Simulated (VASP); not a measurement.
# KLuS2 (R-3m) in VASP: further runs

The runs below take KLuS2 through single point, with LDA.

Program: VASP 6.6.1. These are calculated values, not measurements. Logs are shortened: lines on timing, memory, paths and dates and some standing lists are left out, and cuts for length are marked.

## (1) Starting point

It takes space group R-3m (No. 166, trigonal). Conventional cell: a = 3.984 Å, b = 3.984 Å, c = 22.064 Å, α = 90.00°, β = 90.00°, γ = 120.00°. K (site symmetry -3m) has 6 S at 3.18 Å as nearest neighbours. Lu (site symmetry -3m) is surrounded by 6 S at 2.73 Å. Around S (site symmetry 3m) lie 3 Lu at 2.73 Å.

## (2) Single point, LDA

Input file INCAR:

```
PREC = Accurate ; ENCUT = 520
EDIFF = 1E-6 ; ISMEAR = -1
SIGMA = 0.05 ; LREAL = False
LASPH = True ; NELM = 100
ALGO = Normal ; ISIF = 2
LWAVE = False ; LCHARG = False
GGA = CA ; NBANDS = 31
```

Input file KPOINTS:

```
regular mesh
0
Gamma
  6 6 6
```

Input file POSCAR:

```
KLuS2
1.0
    1.9918973722      1.1500224875      7.3545686515
   -1.9918973722      1.1500224875      7.3545686515
    0.0000000000     -2.3000449650      7.3545686515
K Lu S
1 1 2
Direct
    0.0000000000      0.0000000000      0.0000000000
    0.5000000000      0.5000000000      0.5000000000
    0.2336900000      0.2336900000      0.2336900000
    0.7663100000      0.7663100000      0.7663100000
```

Potentials or basis: VASP PAW PBE potentials, release 64 (K_sv, Lu, S).

Run with:

```sh
$ cat potpaw_PBE.64/K_sv/POTCAR potpaw_PBE.64/Lu/POTCAR potpaw_PBE.64/S/POTCAR > POTCAR
$ mpirun -np 1 vasp_std > vasp.out
```

OUTCAR:

```text
PREC = Accurate
   ENCUT = 520
   EDIFF = 1E-6
   ISMEAR = -1
   LREAL = False
   LASPH = True
   NELM = 100
   ISIF = 2
   GGA = CA

 ion  position               nearest neighbor table
   1  0.000  0.000  0.000-   4 3.18   3 3.18   4 3.18   4 3.18   3 3.18   3 3.18
   2  0.500  0.500  0.500-   3 2.73   4 2.73   3 2.73   3 2.73   4 2.73   4 2.73
   3  0.234  0.234  0.234-   2 2.73   2 2.73   2 2.73   1 3.18   1 3.18   1 3.18
   4  0.766  0.766  0.766-   2 2.73   2 2.73   2 2.73   1 3.18   1 3.18   1 3.18

  LATTYP: Found a trigonal (rhomboedric) cell.
 ALAT       =     7.7058346020
 COS(alpha) =     0.8663636679

  Lattice vectors:

 A1 = (   1.9918973722,   1.1500224875,   7.3545686515)
 A2 = (  -1.9918973722,   1.1500224875,   7.3545686515)
 A3 = (   0.0000000000,  -2.3000449650,   7.3545686515)

Analysis of symmetry for initial positions (statically):
=====================================================================
 Subroutine PRICEL returns:
 Original cell was already a primitive cell.

 Routine SETGRP: Setting up the symmetry group for a
 trigonal (rhombohedral) supercell.

 Subroutine GETGRP returns: Found 12 space group operations
 (whereof 12 operations were pure point group operations)
 out of a pool of 12 trial point group operations.

The static configuration has the point symmetry D_3d.

Analysis of symmetry for dynamics (positions and initial velocities):
=====================================================================
 Subroutine PRICEL returns:
 Original cell was already a primitive cell.

 Routine SETGRP: Setting up the symmetry group for a
 trigonal (rhombohedral) supercell.

 Subroutine GETGRP returns: Found 12 space group operations
 (whereof 12 operations were pure point group operations)
 out of a pool of 12 trial point group operations.

The dynamic configuration has the point symmetry D_3d.

 Subroutine INISYM returns: Found 12 space group operations
 (whereof 12 operations are pure point group operations),
 and found     1 'primitive' translations

----------------------------------------------------------------------------------------

                                     Primitive cell

  volume of cell :     101.0838

  direct lattice vectors                    reciprocal lattice vectors
     1.991897372  1.150022488  7.354568652     0.251016948  0.144924703  0.045323302
    -1.991897372  1.150022488  7.354568652    -0.251016948  0.144924703  0.045323302
     0.000000000 -2.300044965  7.354568652     0.000000000 -0.289849405  0.045323302

  length of vectors
     7.705834602  7.705834602  7.705834601     0.293371572  0.293371572  0.293371572

  position of ions in fractional coordinates (direct lattice)
     0.000000000  0.000000000  0.000000000
     0.500000000  0.500000000  0.500000000
     0.233690000  0.233690000  0.233690000
     0.766310000  0.766310000  0.766310000

  ion indices of the primitive-cell ions
   primitive index   ion index
                 1           1
                 2           2
                 3           3
                 4           4

----------------------------------------------------------------------------------------

 KPOINTS: regular mesh

Automatic generation of k-mesh.
 Grid dimensions read from file:
 generate k-points for:    6    6    6

 Generating k-lattice:

  Cartesian coordinates                     Fractional coordinates (reciprocal lattice)
     0.041836158  0.024154117  0.007553884     0.166666667  0.000000000 -0.000000000
    -0.041836158  0.024154117  0.007553884     0.000000000  0.166666667 -0.000000000
     0.000000000 -0.048308234  0.007553884     0.000000000  0.000000000  0.166666667

  Length of vectors
     0.048895262  0.048895262  0.048895262

  Shift w.r.t. Gamma in fractional coordinates (k-lattice)
     0.000000000  0.000000000  0.000000000

 Subroutine IBZKPT returns following result:
 ===========================================

 Found     32 irreducible k-points:

 Following reciprocal coordinates:
            Coordinates               Weight
  0.000000  0.000000  0.000000      1.000000
  0.166667  0.000000 -0.000000      6.000000
  0.333333  0.000000  0.000000      6.000000
  0.500000  0.000000  0.000000      3.000000
  0.166667  0.166667 -0.000000      6.000000
  0.333333  0.166667  0.000000     12.000000
[... 16 lines left out ...]
  0.500000  0.500000  0.166667      6.000000
 -0.333333  0.500000  0.166667     12.000000
 [... further k-points ...]
   k-points           NKPTS =     32   k-points in BZ     NKDIM =     32   number of bands    NBANDS=     31
   number of dos      NEDOS =    301   number of ions     NIONS =      4
   total plane-waves  NPLWV = 216000
   dimension x,y,z NGX =    60 NGY =   60 NGZ =   60
   dimension x,y,z NGXF=   120 NGYF=  120 NGZF=  120
   ions per type =               1   1   2
   NGX,Y,Z   is equivalent  to a cutoff of  12.94, 12.94, 12.94 a.u.
   NGXF,Y,Z  is equivalent  to a cutoff of  25.89, 25.89, 25.89 a.u.
 SYSTEM =  unknown system
   PREC   = accura    normal or accurate (medium, high low for compatibility)
   ISTART =      0    job   : 0-new  1-cont  2-samecut
   ICHARG =      2    charge: 1-file 2-atom 10-const
   ISPIN  =      1    spin polarized calculation?
   LNONCOLLINEAR =      F non collinear calculations
   LSORBIT =      F    spin-orbit coupling
   LASPH  =      T    aspherical Exc in radial PAW
   ENCUT  =  520.0 eV  38.22 Ry    6.18 a.u.  14.33 14.33 14.33*2*pi/ulx,y,z
   NELM   =    100;   NELMIN=  2; NELMDL= -5     # of ELM steps
   EDIFF  = 0.1E-05   stopping-criterion for ELM
   LREAL  =      F    real-space projection
   EDIFFG = 0.1E-04   stopping-criterion for IOM
   NSW    =      0    number of steps for IOM
   IBRION =     -1    ionic relax: 0-MD 1-quasi-New 2-CG
   NFREE  =      0    steps in history (QN), initial steepest desc. (CG)
   ISIF   =      2    stress and relaxation
   ISYM   =      2    0-nonsym 1-usesym 2-fastsym
   POTIM  = 0.5000    time-step for ionic-motion
   TEBEG  =    0.0;   TEEND  =   0.0 temperature during run
   PSTRESS=    0.0 pullay stress
   NELECT =      46.0000    total number of electrons
   NUPDOWN=      -1.0000    fix difference up-down
   EMIN   =  10.00;   EMAX   =-10.00  energy-range for DOS
   EFERMI =   0.00;   METHOD = LEGACY
   ISMEAR =    -1;   SIGMA  =   0.05  broadening in eV -4-tet -1-fermi 0-gaus
   EFERMI_NEDOS =   21; number of points for ismear=-14 and -15
   IALGO  =     38    algorithm
   IMIX   =      4    mixing-type and parameters
     AMIX     =   0.40;   BMIX     =  1.00
     AMIX_MAG =   1.60;   BMIX_MAG =  1.00
  volume/ion in A,a.u.               =      25.27       170.54
  Fermi-wavevector in a.u.,A,eV,Ry     =   1.259216  2.379573 21.573733  1.585625
  Thomas-Fermi vector in A             =   2.392787
   LORBIT       =      0    0 simple, 1 ext, 2 COOP (PROOUT), +10 PAW based schemes
   GGA     = CA    functional components
   LHFCALC =     F    Hartree Fock is set to
   AEXX    =    0.0000 exact exchange contribution
   IVDW    =     0    specifies the selected vdW correction
   LEPSILON=     F    determine dielectric tensor
   LRPA    =     F    only Hartree local field effects (RPA)
 non-spin polarized calculation
  energy-cutoff  :      520.00
  volume of cell :      101.08
 maximum number of plane-waves:      2769
 NGX is ok and might be reduce to    60
   NGX = 29   NGY = 29   NGZ = 29

 number of electron      46.0000001 magnetization

 Free energy of the ion-electron system (eV)
  ---------------------------------------------------
  ext. energy  EPLUGINS =         0.00000000
  ---------------------------------------------------
  free energy    TOTEN  =       -23.36156179 eV

  energy without entropy =      -23.36156179  energy(sigma->0) =      -23.36156179

 E-fermi :   2.4214     XC(G=0):  -9.6305

 val. band max:        1.3593587936   @ k =   0.0000   0.0000   0.0000
 cond. band min:       3.4709680235   @ k =   0.5000   0.5000   0.0000
 fundamental gap:      2.1116092299
 Fermi energy:         2.4214074121

 k-point     1 :       0.0000    0.0000    0.0000
  band No.  band energies     occupation
      1     -53.4952      2.00000
      2     -27.3778      2.00000
      3     -24.4042      2.00000
      4     -24.3049      2.00000
      5     -24.3049      2.00000
      6     -11.3167      2.00000
[... 23 lines left out ...]
     30       6.9008      0.00000
     31       7.9049      0.00000

 k-point     2 :       0.1667    0.0000   -0.0000
  band No.  band energies     occupation
      1     -53.4945      2.00000
      2     -27.3710      2.00000
      3     -24.3981      2.00000
      4     -24.3350      2.00000
      5     -24.3115      2.00000
      6     -11.2691      2.00000
[... 23 lines left out ...]
     30       7.5129      0.00000
     31       8.4155      0.00000

 k-point     3 :       0.3333    0.0000    0.0000
  band No.  band energies     occupation
      1     -53.4931      2.00000
      2     -27.3574      2.00000
      3     -24.3957      2.00000
      4     -24.3844      2.00000
      5     -24.3247      2.00000
      6     -11.3405      2.00000
[... 23 lines left out ...]
     30       7.6841      0.00000
     31       8.1841      0.00000

 k-point     4 :       0.5000    0.0000    0.0000
  band No.  band energies     occupation
      1     -53.4924      2.00000
      2     -27.3505      2.00000
      3     -24.4240      2.00000
      4     -24.3791      2.00000
      5     -24.3313      2.00000
      6     -11.4257      2.00000
[... 23 lines left out ...]
     30       8.0629      0.00000
     31       8.2804      0.00000

 k-point     5 :       0.1667    0.1667   -0.0000
  band No.  band energies     occupation
      1     -53.4945      2.00000
      2     -27.3710      2.00000
      3     -24.3981      2.00000
      4     -24.3350      2.00000
      5     -24.3115      2.00000
      6     -11.2793      2.00000
[... 23 lines left out ...]
     30       7.3560      0.00000
     31       8.4050      0.00000
[... 542 lines left out ...]
     30       8.3189      0.00000
     31       8.5749      0.00000

 k-point    22 :      -0.1667    0.3333    0.1667
  band No.  band energies     occupation
      1     -53.4924      2.00000
      2     -27.3505      2.00000
      3     -24.4084      2.00000
      4     -24.3795      2.00000
      5     -24.3470      2.00000
      6     -11.3690      2.00000
[... 23 lines left out ...]
     30       8.0978      0.00000
     31       8.2598      0.00000

 k-point    23 :       0.5000    0.5000    0.1667
  band No.  band energies     occupation
      1     -53.4931      2.00000
      2     -27.3574      2.00000
      3     -24.3957      2.00000
      4     -24.3844      2.00000
      5     -24.3247      2.00000
      6     -11.3339      2.00000
[... 23 lines left out ...]
     30       7.8566      0.00000
     31       7.9258      0.00000

 k-point    24 :      -0.3333    0.5000    0.1667
  band No.  band energies     occupation
      1     -53.4924      2.00000
      2     -27.3505      2.00000
      3     -24.4084      2.00000
      4     -24.3795      2.00000
      5     -24.3470      2.00000
      6     -11.3659      2.00000
[... 23 lines left out ...]
     30       8.2483      0.00000
     31       8.4004      0.00000

 [... further k-points ...]

------------------------ aborting loop because EDIFF is reached ----------------------------------------

  FORCE on cell =-STRESS in cart. coord.  units (eV):
  Direction    XX          YY          ZZ          XY          YZ          ZX
  --------------------------------------------------------------------------------------
  -------------------------------------------------------------------------------------
  Total       -3.0310212     -3.0310212     -3.0321553      0.0000000     -0.0000000      0.0000000
  in kB      -48.0416389    -48.0416389    -48.0596132      0.0000000     -0.0000000      0.0000000
  external PRESSURE =     -48.0476303 kB  Pullay stress =       0.0000000 kB

 VOLUME and BASIS-vectors are now :
 -----------------------------------------------------------------------------
  energy-cutoff  :      520.00
  volume of cell :      101.08
      direct lattice vectors                 reciprocal lattice vectors
     1.991897372  1.150022488  7.354568652     0.251016948  0.144924703  0.045323302
    -1.991897372  1.150022488  7.354568652    -0.251016948  0.144924703  0.045323302
     0.000000000 -2.300044965  7.354568652     0.000000000 -0.289849405  0.045323302

 POSITION                                       TOTAL-FORCE (eV/Angst)
 -----------------------------------------------------------------------------------
      0.00000      0.00000      0.00000        -0.000000      0.000000     -0.000000
      0.00000      0.00000     11.03185         0.000000      0.000000     -0.000000
      0.00000      0.00000      5.15607        -0.000000     -0.000000     -0.385200
      0.00000      0.00000     16.90764        -0.000000      0.000000      0.385200
 -----------------------------------------------------------------------------------
    total drift:                                0.000000      0.000000     -0.000000

  FREE ENERGIE OF THE ION-ELECTRON SYSTEM (eV)
  ---------------------------------------------------
  free  energy   TOTEN  =       -23.3615617906 eV

  energy  without entropy=      -23.3615617905  energy(sigma->0) =      -23.36156179
```

Run time: 2.6 min. Hardware: 1 thread of Intel Xeon Platinum 8559C (Emerald Rapids), shared host; peak memory 0.41 GiB.

Results:

```
Free energy            : -23.3616 eV
Pressure               : -4.8 GPa
Largest force          : 0.385 eV/Å
Band gap on the k mesh : 2.11 eV, indirect (least direct gap 2.93 eV)
```

Forces on the atoms (eV/Å):
```
K    0.000  0.000  0.000
Lu   0.000  0.000  0.000
S    0.000  0.000 -0.385
S    0.000  0.000  0.385
```

Caveat: the PAW data sets were made with another functional, which shifts forces and pressure a little; spin-orbit coupling is left out, which moves the levels of the heavy elements. LDA gaps usually lie below the measured ones, often by a third to a half.

(Part 1 of 2 ends here.)
